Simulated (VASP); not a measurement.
# RbLuS2 (R-3m) in VASP: further runs, part 2 of 2

VASP 6.6.1. Earlier steps stand in the parts before.

### Step 3. Single point, PBEsol (25.99 Å³/atom)

This run uses another cell than the first one, of 25.99 Å³/atom.

INCAR

```
SYSTEM = RbLuS2
PREC = Accurate ; ENCUT = 520
EDIFF = 1E-6 ; ISMEAR = -1
SIGMA = 0.01 ; LREAL = .False.
LASPH = .True. ; NELM = 80
ALGO = Normal ; ISIF = 2
LWAVE = .False. ; LCHARG = .False.
GGA = PS ; NBANDS = 31
```

KPOINTS

```
Automatic mesh
0
Gamma
  9 9 9
  0 0 0
```

POSCAR

```
RbLuS2
1.0
    1.9888244432      1.1482483277      7.5872093750
   -1.9888244432      1.1482483277      7.5872093750
    0.0000000000     -2.2964966553      7.5872093750
Rb Lu S
1 1 2
Direct
    0.0000000000      0.0000000000      0.0000000000
    0.5000000000      0.5000000000      0.5000000000
    0.2303000000      0.2303000000      0.2303000000
    0.7697000000      0.7697000000      0.7697000000
```

Potentials or basis: VASP PAW PBE potentials, release 64 (Rb_sv, Lu, S).

Command:

```sh
$ cat potpaw_PBE.64/Rb_sv/POTCAR potpaw_PBE.64/Lu/POTCAR potpaw_PBE.64/S/POTCAR > POTCAR
$ mpirun -np 1 vasp_std > vasp.out
```

OUTCAR:

```text
SYSTEM = RbLuS2
   PREC = Accurate
   ENCUT = 520
   EDIFF = 1E-6
   ISMEAR = -1
   LREAL = .False.
   LASPH = .True.
   NELM = 80
   ISIF = 2
   GGA = PS

 ion  position               nearest neighbor table
   1  0.000  0.000  0.000-   4 3.28   4 3.28   3 3.28   3 3.28   4 3.28   3 3.28   2 4.43   2 4.43
                             2 4.43   2 4.43   2 4.43   2 4.43
   2  0.500  0.500  0.500-   3 2.72   3 2.72   4 2.72   4 2.72   3 2.72   4 2.72   1 4.43   1 4.43
                             1 4.43   1 4.43   1 4.43   1 4.43
   3  0.230  0.230  0.230-   2 2.72   2 2.72   2 2.72   1 3.28   1 3.28   1 3.28
   4  0.770  0.770  0.770-   2 2.72   2 2.72   2 2.72   1 3.28   1 3.28   1 3.28

  LATTYP: Found a trigonal (rhomboedric) cell.
 ALAT       =     7.9271459548
 COS(alpha) =     0.8741105940

  Lattice vectors:

 A1 = (   1.9888244432,   1.1482483277,   7.5872093750)
 A2 = (  -1.9888244432,   1.1482483277,   7.5872093750)
 A3 = (   0.0000000000,  -2.2964966553,   7.5872093750)

Analysis of symmetry for initial positions (statically):
=====================================================================
[... 174 lines left out ...]

 E-fermi :   2.0481     XC(G=0):  -9.4584

 val. band max:        1.7454154494   @ k =   0.0000   0.0000   0.0000
 cond. band min:       3.9276838003   @ k =  -0.4444  -0.4444   0.1111
 fundamental gap:      2.1822683509
 Fermi energy:         2.0480609320

 k-point     1 :       0.0000    0.0000    0.0000
  band No.  band energies     occupation
      1     -53.2596      2.00000
      2     -24.2001      2.00000
      3     -23.9895      2.00000
      4     -23.8778      2.00000
      5     -23.8778      2.00000
      6      -9.9716      2.00000
[... 805 lines left out ...]
     30       8.2644      0.00000
     31       8.7952      0.00000

 [... further k-points ...]

------------------------ aborting loop because EDIFF is reached ----------------------------------------

  FORCE on cell =-STRESS in cart. coord.  units (eV):
  Direction    XX          YY          ZZ          XY          YZ          ZX
  --------------------------------------------------------------------------------------
  -------------------------------------------------------------------------------------
  Total       -0.9711384     -0.9711384     -0.7718393      0.0000000     -0.0000000      0.0000000
  in kB      -14.9667023    -14.9667023    -11.8952043      0.0000000     -0.0000000      0.0000000
  external PRESSURE =     -13.9428696 kB  Pullay stress =       0.0000000 kB

 VOLUME and BASIS-vectors are now :
 -----------------------------------------------------------------------------
  energy-cutoff  :      520.00
  volume of cell :      103.96
      direct lattice vectors                 reciprocal lattice vectors
     1.988824443  1.148248328  7.587209375     0.251404794  0.145148626  0.043933588
    -1.988824443  1.148248328  7.587209375    -0.251404794  0.145148626  0.043933588
     0.000000000 -2.296496655  7.587209375     0.000000000 -0.290297251  0.043933588

 POSITION                                       TOTAL-FORCE (eV/Angst)
 -----------------------------------------------------------------------------------
      0.00000      0.00000      0.00000         0.000000     -0.000000     -0.000000
      0.00000      0.00000     11.38081         0.000000      0.000000      0.000000
      0.00000      0.00000      5.24200         0.000000     -0.000000     -0.129005
      0.00000      0.00000     17.51963         0.000000      0.000000      0.129005
 -----------------------------------------------------------------------------------
    total drift:                               -0.000000      0.000000      0.000000

  FREE ENERGIE OF THE ION-ELECTRON SYSTEM (eV)
  ---------------------------------------------------
  free  energy   TOTEN  =       -22.1116407248 eV

  energy  without entropy=      -22.1116407248  energy(sigma->0) =      -22.11164072
```

Run time: 14 min. Hardware: 1 thread of Intel Xeon Platinum 8488C (Sapphire Rapids), shared host; peak memory 0.64 GiB.

What came out:

| Item | Value |
| --- | --- |
| Free energy | -22.1116 eV |
| Pressure | -1.4 GPa |
| Largest force | 0.129 eV/Å |
| Band gap on the k mesh | 2.18 eV (least direct gap 2.96 eV) |

Forces in eV/Å, atoms in the order of the input:
```
Rb   0.000  0.000  0.000
Lu   0.000  0.000  0.000
S    0.000  0.000 -0.129
S    0.000  0.000  0.129
```

Caveat: the PAW data sets were made with another functional, which shifts forces and pressure a little; spin-orbit coupling is left out, which moves the levels of the heavy elements.

### Step 4. Single point, PBEsol (26.78 Å³/atom)

This run uses another cell than the first one, of 26.78 Å³/atom.

INCAR: that of step 3 with these lines changed.

```diff
@@ -2,3 +2,3 @@
 PREC = Accurate ; ENCUT = 520
-EDIFF = 1E-6 ; ISMEAR = -1
+EDIFF = 1E-7 ; ISMEAR = -1
 SIGMA = 0.01 ; LREAL = .False.
```

KPOINTS

```
regular mesh
0
Gamma
  9 9 9
  0 0 0
```

POSCAR

```
RbLuS2
1.0
    2.0087140071      1.1597315728      7.6630865024
   -2.0087140071      1.1597315728      7.6630865024
    0.0000000000     -2.3194631454      7.6630865024
Rb Lu S
1 1 2
Direct
    0.0000000000      0.0000000000      0.0000000000
    0.5000000000      0.5000000000      0.5000000000
    0.2303000000      0.2303000000      0.2303000000
    0.7697000000      0.7697000000      0.7697000000
```

Command:

```sh
$ cat potpaw_PBE.64/Rb_sv/POTCAR potpaw_PBE.64/Lu/POTCAR potpaw_PBE.64/S/POTCAR > POTCAR
$ mpirun -np 1 vasp_std > vasp.out
```

Wall time 17 min (1 thread of Intel Xeon Platinum 8488C (Sapphire Rapids), shared host); peak memory 0.7 GiB.

The run converged. Its results:

```
Free energy            : -22.0699 eV
Pressure               : -2.9 GPa
Largest force          : 0.271 eV/Å
Band gap on the k mesh : 2.25 eV (least direct gap 2.99 eV)
```

Forces in eV/Å, atoms in the order of the input:
```
Rb   0.000  0.000  0.000
Lu   0.000  0.000  0.000
S    0.000  0.000 -0.271
S    0.000  0.000  0.271
```

Stress tensor (GPa, compression positive):
```
-2.97  0.00  0.00
 0.00 -2.97  0.00
 0.00  0.00 -2.70
```

Levels at points of the mesh, in eV from the valence-band top:
| k point | band 20 | band 21 | band 22 | band 23 | band 24 | band 25 | band 26 | band 27 |
| --- | --- | --- | --- | --- | --- | --- | --- | --- |
| (0.00, 0.00, 0.00) | -1.65 | -0.26 | 0.00 | 0.00 | 3.03 | 3.54 | 3.65 | 3.65 |

Caveat: the PAW data sets were made with another functional, which shifts forces and pressure a little; spin-orbit coupling is left out, which moves the levels of the heavy elements.

### Step 5. The runs side by side

| cell | gap on the mesh (eV) | pressure (GPa) | largest force (eV/Å) |
| --- | --- | --- | --- |
| a = 7.846 Å, angles 29.1°, 4 atoms | 2.11 | 0.3 | 0.03 |
| a = 7.927 Å, angles 29.1°, 4 atoms | 2.18 | -1.4 | 0.13 |
| a = 8.006 Å, angles 29.1°, 4 atoms | 2.25 | -2.9 | 0.27 |

Alike in all rows: task single point; level PBEsol; potentials or basis VASP PAW PBE potentials, release 64 (Rb_sv, Lu, S); no spin polarisation; k mesh 9 × 9 × 9; cutoff (eV) 520; smearing fermi-dirac 0.01 eV.

Caveats: the PAW data sets were made with another functional, which shifts forces and pressure a little; spin-orbit coupling is left out, which moves the levels of the heavy elements.

Total energies depend on the potentials used, so only differences within one code and one set of settings carry meaning.
